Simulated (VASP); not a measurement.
# Cu3Sn (Fm-3m) in VASP: single point with r2SCAN

Aim: the single point of Cu3Sn with r2SCAN.

Program: VASP 6.6.1. These are calculated values, not measurements. Logs are shortened: lines on timing, memory, paths and dates and some standing lists are left out, and cuts for length are marked.

## Step 1: The cell of the first run

The structure is cubic, space group Fm-3m (No. 225). The conventional cell has a = 6.081 Å, b = 6.081 Å, c = 6.081 Å, α = 90.00°, β = 90.00°, γ = 90.00°. Within 3.5 Å of Cu (site symmetry m-3m) lie 8 Cu at 2.63 Å and 6 Sn at 3.04 Å. Within 3.5 Å of Cu (site symmetry -43m) lie 10 Cu at 2.63 to 3.04 Å and 4 Sn at 2.63 Å. Within 3.5 Å of Sn (site symmetry m-3m) lie 14 Cu at 2.63 to 3.04 Å.

## Step 2: Single point, r2SCAN

The input, POSCAR:

```
Cu3Sn
1.0
   -3.0406060574     -3.0406060574      0.0000000000
    3.0406060574     -3.0406060574      0.0000000000
    0.0000000000      0.0000000000     12.1624242295
Cu Sn
12 4
Direct
    0.0000000000      0.0000000000      0.2500000000
    0.5000000000      0.5000000000      0.5000000000
    0.0000000000      0.0000000000      0.7500000000
    0.5000000000      0.5000000000      0.0000000000
    0.5000000000      0.0000000000      0.3750000000
    0.0000000000      0.5000000000      0.6250000000
    0.5000000000      0.0000000000      0.8750000000
    0.0000000000      0.5000000000      0.1250000000
    0.5000000000      0.0000000000      0.1250000000
    0.0000000000      0.5000000000      0.3750000000
    0.5000000000      0.0000000000      0.6250000000
    0.0000000000      0.5000000000      0.8750000000
    0.5000000000      0.5000000000      0.2500000000
    0.0000000000      0.0000000000      0.5000000000
    0.5000000000      0.5000000000      0.7500000000
    0.0000000000      0.0000000000      0.0000000000
```

The input, INCAR.step1:

```
ALGO     = Normal         # electronic algorithm
EDIFF    = 1E-4           # SCF threshold, eV
ENCUT    = 520            # plane-wave cutoff, eV
GGA      = PE             # functional
ISMEAR   = 0              # smearing method
LASPH    = True           # aspherical terms in the spheres
LCHARG   = False          # write CHGCAR
LREAL    = Auto         
LUSENCCL = False        
LWAVE    = True           # write WAVECAR
NBANDS   = 108            # bands
NELM     = 80             # most SCF steps
PREC     = Accurate       # precision mode
SIGMA    = 0.15           # smearing width, eV
```

The input, INCAR.step2:

```
ALGO     = Normal         # electronic algorithm
EDIFF    = 1E-6           # SCF threshold, eV
ENCUT    = 520            # plane-wave cutoff, eV
ISIF     = 2              # what is computed and relaxed
ISMEAR   = 0              # smearing method
ISTART   = 1            
LASPH    = True           # aspherical terms in the spheres
LCHARG   = False          # write CHGCAR
LMIXTAU  = True         
LREAL    = Auto         
LUSENCCL = False        
LWAVE    = False          # write WAVECAR
METAGGA  = R2SCAN         # meta-GGA
NBANDS   = 108            # bands
NELM     = 80             # most SCF steps
PREC     = Accurate       # precision mode
SIGMA    = 0.15           # smearing width, eV
```

The input, KPOINTS:

```
k-points
0
Gamma
  11 11 4
```

Potentials or basis: VASP PAW PBE potentials, release 64 (Cu, Sn_d).

Started as:

```
> cat potpaw_PBE.64/Cu/POTCAR potpaw_PBE.64/Sn_d/POTCAR > POTCAR
> cp INCAR.step1 INCAR
> mpirun -np 1 vasp_std > vasp.out
> cp INCAR.step2 INCAR
> mpirun -np 1 vasp_std > vasp.out
```

OUTCAR:

```text
EDIFF = 1E-6
   ENCUT = 520
   ISIF = 2
   ISMEAR = 0
   ISTART = 1
   LASPH = True
   LREAL = Auto
   METAGGA = R2SCAN
   NELM = 80
   PREC = Accurate

 ion  position               nearest neighbor table
   1  0.000  0.000  0.250-   5 2.63   8 2.63   9 2.63  10 2.63   8 2.63  10 2.63   5 2.63   9 2.63
                            14 3.04  16 3.04  13 3.04  13 3.04  13 3.04  13 3.04
   2  0.500  0.500  0.500-   5 2.63   6 2.63  10 2.63  11 2.63   5 2.63  11 2.63   6 2.63  10 2.63
                            13 3.04  15 3.04  14 3.04  14 3.04  14 3.04  14 3.04
   3  0.000  0.000  0.750-   6 2.63   7 2.63  11 2.63  12 2.63   6 2.63  12 2.63   7 2.63  11 2.63
                            14 3.04  16 3.04  15 3.04  15 3.04  15 3.04  15 3.04
   4  0.500  0.500  0.000-   7 2.63   8 2.63   9 2.63  12 2.63   7 2.63   9 2.63   8 2.63  12 2.63
                            13 3.04  15 3.04  16 3.04  16 3.04  16 3.04  16 3.04
   5  0.500  0.000  0.375-   1 2.63   2 2.63  13 2.63  14 2.63   2 2.63  13 2.63   1 2.63  14 2.63

   6  0.000  0.500  0.625-   2 2.63   3 2.63  14 2.63  15 2.63   3 2.63  14 2.63   2 2.63  15 2.63
[... 13 lines left out ...]
  13  0.500  0.500  0.250-   5 2.63   8 2.63   9 2.63  10 2.63   5 2.63   9 2.63   8 2.63  10 2.63
                             2 3.04   4 3.04   1 3.04   1 3.04   1 3.04   1 3.04
  14  0.000  0.000  0.500-   5 2.63   6 2.63  10 2.63  11 2.63   6 2.63  10 2.63   5 2.63  11 2.63
                             1 3.04   3 3.04   2 3.04   2 3.04   2 3.04   2 3.04
  15  0.500  0.500  0.750-   6 2.63   7 2.63  11 2.63  12 2.63   7 2.63  11 2.63   6 2.63  12 2.63
                             2 3.04   4 3.04   3 3.04   3 3.04   3 3.04   3 3.04
  16  0.000  0.000  0.000-   7 2.63   8 2.63   9 2.63  12 2.63   8 2.63  12 2.63   7 2.63   9 2.63
                             1 3.04   3 3.04   4 3.04   4 3.04   4 3.04   4 3.04

  LATTYP: Found a simple tetragonal cell.
 ALAT       =     4.3000663242
 C/A-ratio  =     2.8284271247

  Lattice vectors:

 A1 = (  -3.0406060574,  -3.0406060574,   0.0000000000)
 A2 = (   3.0406060574,  -3.0406060574,   0.0000000000)
 A3 = (   0.0000000000,   0.0000000000,  12.1624242295)

Analysis of symmetry for initial positions (statically):
=====================================================================
 Subroutine PRICEL returns following result:

  LATTYP: Found a face centered cubic cell.
 ALAT       =     6.0812121148

  Lattice vectors:

 A1 = (   0.0000000000,   3.0406060574,  -3.0406060574)
 A2 = (  -3.0406060574,   0.0000000000,  -3.0406060574)
 A3 = (  -3.0406060574,   3.0406060574,   0.0000000000)

   4 primitive cells build up your supercell.

 Routine SETGRP: Setting up the symmetry group for a
 simple tetragonal supercell.

 Subroutine GETGRP returns: Found 16 space group operations
 (whereof 16 operations were pure point group operations)
 out of a pool of 16 trial point group operations.

The static configuration has the point symmetry D_4h.

Analysis of symmetry for dynamics (positions and initial velocities):
=====================================================================
 Subroutine PRICEL returns following result:

  LATTYP: Found a face centered cubic cell.
 ALAT       =     6.0812121148

  Lattice vectors:

 A1 = (   0.0000000000,   3.0406060574,  -3.0406060574)
 A2 = (  -3.0406060574,   0.0000000000,  -3.0406060574)
 A3 = (  -3.0406060574,   3.0406060574,   0.0000000000)

   4 primitive cells build up your supercell.

 Routine SETGRP: Setting up the symmetry group for a
 simple tetragonal supercell.

 Subroutine GETGRP returns: Found 16 space group operations
 (whereof 16 operations were pure point group operations)
 out of a pool of 16 trial point group operations.

The dynamic configuration has the point symmetry D_4h.

 Subroutine INISYM returns: Found 16 space group operations
 (whereof 16 operations are pure point group operations),
 and found     4 'primitive' translations

----------------------------------------------------------------------------------------

                                     Primitive cell

  volume of cell :      56.2225

  direct lattice vectors                    reciprocal lattice vectors
     0.000000000  3.040606057 -3.040606057     0.164440901  0.164440901 -0.164440901
    -3.040606057  0.000000000 -3.040606057    -0.164440901 -0.164440901 -0.164440901
    -3.040606057  3.040606057  0.000000000    -0.164440901  0.164440901  0.164440901

  length of vectors
     4.300066324  4.300066324  4.300066324     0.284819996  0.284819996  0.284819996

  position of ions in fractional coordinates (direct lattice)
     0.500000000  0.500000000  0.500000000
     0.750000000  0.750000000  0.750000000
     0.250000000  0.250000000  0.250000000
     0.000000000  0.000000000  0.000000000

  ion indices of the primitive-cell ions
   primitive index   ion index
                 1           1
                 2           5
                 3           9
                 4          16

----------------------------------------------------------------------------------------

 KPOINTS: k-points

Automatic generation of k-mesh.
 Grid dimensions read from file:
 generate k-points for:   11   11    4

 Generating k-lattice:

  Cartesian coordinates                     Fractional coordinates (reciprocal lattice)
    -0.014949173 -0.014949173  0.000000000     0.090909091  0.000000000  0.000000000
     0.014949173 -0.014949173  0.000000000     0.000000000  0.090909091  0.000000000
     0.000000000  0.000000000  0.020555113     0.000000000  0.000000000  0.250000000

  Length of vectors
     0.021141323  0.021141323  0.020555113

  Shift w.r.t. Gamma in fractional coordinates (k-lattice)
     0.000000000  0.000000000  0.000000000

 Subroutine IBZKPT returns following result:
 ===========================================

 Found     63 irreducible k-points:

 Following reciprocal coordinates:
            Coordinates               Weight
  0.000000  0.000000  0.000000      1.000000
  0.090909  0.000000  0.000000      4.000000
  0.181818  0.000000  0.000000      4.000000
  0.272727  0.000000  0.000000      4.000000
  0.363636  0.000000  0.000000      4.000000
  0.454545  0.000000  0.000000      4.000000
[... 16 lines left out ...]
  0.090909  0.000000  0.250000      8.000000
  0.181818  0.000000  0.250000      8.000000
 [... further k-points ...]
   k-points           NKPTS =     63   k-points in BZ     NKDIM =     63   number of bands    NBANDS=    108
   number of dos      NEDOS =    301   number of ions     NIONS =     16
   total plane-waves  NPLWV =  92160
   dimension x,y,z NGX =    32 NGY =   32 NGZ =   90
   dimension x,y,z NGXF=    64 NGYF=   64 NGZF=  180
   ions per type =              12   4
   NGX,Y,Z   is equivalent  to a cutoff of  12.37, 12.37, 12.30 a.u.
   NGXF,Y,Z  is equivalent  to a cutoff of  24.74, 24.74, 24.60 a.u.
 SYSTEM =  unknown system
   PREC   = accura    normal or accurate (medium, high low for compatibility)
   ISTART =      1    job   : 0-new  1-cont  2-samecut
   ICHARG =      0    charge: 1-file 2-atom 10-const
   ISPIN  =      1    spin polarized calculation?
   LNONCOLLINEAR =      F non collinear calculations
   LSORBIT =      F    spin-orbit coupling
   LASPH  =      T    aspherical Exc in radial PAW
   ENCUT  =  520.0 eV  38.22 Ry    6.18 a.u.   8.00  8.00 22.61*2*pi/ulx,y,z
   NELM   =     80;   NELMIN=  2; NELMDL=  0     # of ELM steps
   EDIFF  = 0.1E-05   stopping-criterion for ELM
   LREAL  =      T    real-space projection
   EDIFFG = 0.1E-04   stopping-criterion for IOM
   NSW    =      0    number of steps for IOM
   IBRION =     -1    ionic relax: 0-MD 1-quasi-New 2-CG
   NFREE  =      0    steps in history (QN), initial steepest desc. (CG)
   ISIF   =      2    stress and relaxation
   ISYM   =      2    0-nonsym 1-usesym 2-fastsym
   POTIM  = 0.5000    time-step for ionic-motion
   TEBEG  =    0.0;   TEEND  =   0.0 temperature during run
   PSTRESS=    0.0 pullay stress
   NELECT =     188.0000    total number of electrons
   NUPDOWN=      -1.0000    fix difference up-down
   EMIN   =  10.00;   EMAX   =-10.00  energy-range for DOS
   EFERMI =   0.00;   METHOD = LEGACY
   ISMEAR =     0;   SIGMA  =   0.15  broadening in eV -4-tet -1-fermi 0-gaus
   EFERMI_NEDOS =   21; number of points for ismear=-14 and -15
   IALGO  =     38    algorithm
   IMIX   =      4    mixing-type and parameters
     AMIX     =   0.40;   BMIX     =  1.00
     AMIX_MAG =   1.60;   BMIX_MAG =  1.00
  volume/ion in A,a.u.               =      14.06        94.85
  Fermi-wavevector in a.u.,A,eV,Ry     =   1.542188  2.914313 32.359329  2.378344
  Thomas-Fermi vector in A             =   2.648028
   LORBIT       =      0    0 simple, 1 ext, 2 COOP (PROOUT), +10 PAW based schemes
   METAGGA = R2SCAN    functional components
   LHFCALC =     F    Hartree Fock is set to
   AEXX    =    0.0000 exact exchange contribution
   IVDW    =     0    specifies the selected vdW correction
   LEPSILON=     F    determine dielectric tensor
   LRPA    =     F    only Hartree local field effects (RPA)
 non-spin polarized calculation
 Gauss-broadening in eV      SIGMA  =   0.15
  energy-cutoff  :      520.00
  volume of cell :      224.89
 maximum number of plane-waves:      6118
 NGX is ok and might be reduce to    32
   NGX = 15   NGY = 15   NGZ = 45

 number of electron     188.0000110 magnetization

 Free energy of the ion-electron system (eV)
  ---------------------------------------------------
  ext. energy  EPLUGINS =         0.00000000
  ---------------------------------------------------
  free energy    TOTEN  =      -227.62579506 eV

  energy without entropy =     -227.59581454  energy(sigma->0) =     -227.61080480

 E-fermi :   9.4245     XC(G=0): -13.4235

 val. band max:        9.4167625944   @ k =   0.2727   0.1818   0.2500
 cond. band min:       9.4276579081   @ k =   0.0909   0.0000   0.5000
 fundamental gap:      0.0108953136
 Fermi energy:         9.4245382669

 k-point     1 :       0.0000    0.0000    0.0000
  band No.  band energies     occupation
      1     -13.0881      2.00000
      2     -13.0810      2.00000
      3     -13.0809      2.00000
      4     -13.0740      2.00000
      5     -13.0737      2.00000
      6     -13.0737      2.00000
[... 2605 lines left out ...]
    105      13.3812      0.00000
    106      13.6228      0.00000

 [... further k-points ...]

 [bands above 106 left out]

------------------------ aborting loop because EDIFF is reached ----------------------------------------

  FORCE on cell =-STRESS in cart. coord.  units (eV):
  Direction    XX          YY          ZZ          XY          YZ          ZX
  --------------------------------------------------------------------------------------
  -------------------------------------------------------------------------------------
  Total        0.7084755      0.7084755      0.4639315      0.0000000      0.0000000     -0.0000000
  in kB        5.0473681      5.0473681      3.3051714      0.0000000      0.0000000     -0.0000000
  external PRESSURE =       4.4666359 kB  Pullay stress =       0.0000000 kB

 VOLUME and BASIS-vectors are now :
 -----------------------------------------------------------------------------
  energy-cutoff  :      520.00
  volume of cell :      224.89
      direct lattice vectors                 reciprocal lattice vectors
    -3.040606057 -3.040606057  0.000000000    -0.164440901 -0.164440901  0.000000000
     3.040606057 -3.040606057  0.000000000     0.164440901 -0.164440901  0.000000000
     0.000000000  0.000000000 12.162424229     0.000000000  0.000000000  0.082220451

 POSITION                                       TOTAL-FORCE (eV/Angst)
 -----------------------------------------------------------------------------------
      0.00000      0.00000      3.04061         0.000000     -0.000000      0.000000
      0.00000     -3.04061      6.08121         0.000000      0.000000      0.000000
      0.00000      0.00000      9.12182        -0.000000     -0.000000      0.000000
      0.00000     -3.04061      0.00000        -0.000000      0.000000     -0.000000
     -1.52030     -1.52030      4.56091         0.000000      0.000000      0.000000
      1.52030     -1.52030      7.60152         0.000000     -0.000000     -0.000000
[... 8 lines left out ...]
      0.00000     -3.04061      9.12182         0.000000     -0.000000     -0.000000
      0.00000      0.00000      0.00000         0.000000     -0.000000      0.000000
 -----------------------------------------------------------------------------------
    total drift:                               -0.000000     -0.000000      0.000000

  FREE ENERGIE OF THE ION-ELECTRON SYSTEM (eV)
  ---------------------------------------------------
  free  energy   TOTEN  =      -227.6257950639 eV

  energy  without entropy=     -227.5958145353  energy(sigma->0) =     -227.61080480
```

It took 28 min on 1 × NVIDIA H100 80GB with 1 thread of Intel Xeon Platinum 8481C at 2.70GHz (Sapphire Rapids), shared host; peak memory 1.9 GiB.

Results:

```
Free energy            : -227.6258 eV
Pressure               : 0.4 GPa
Band gap on the k mesh : zero (bands 94 and 95 overlap by 3.75 eV)
```

Levels at points of the mesh, in eV from the Fermi level:
| k point | band 91 | band 92 | band 93 | band 94 | band 95 | band 96 |
| --- | --- | --- | --- | --- | --- | --- |
| (0.00, 0.00, 0.00) | -0.63 | -0.63 | -0.63 | 0.59 | 1.34 | 1.34 |
| (0.00, 0.00, 0.50) | 0.72 | 0.72 | 0.77 | 0.77 | 0.97 | 0.97 |

Caveat: the PAW data sets were made with another functional, which shifts forces and pressure a little; spin-orbit coupling is left out, which moves the levels of the heavy elements.
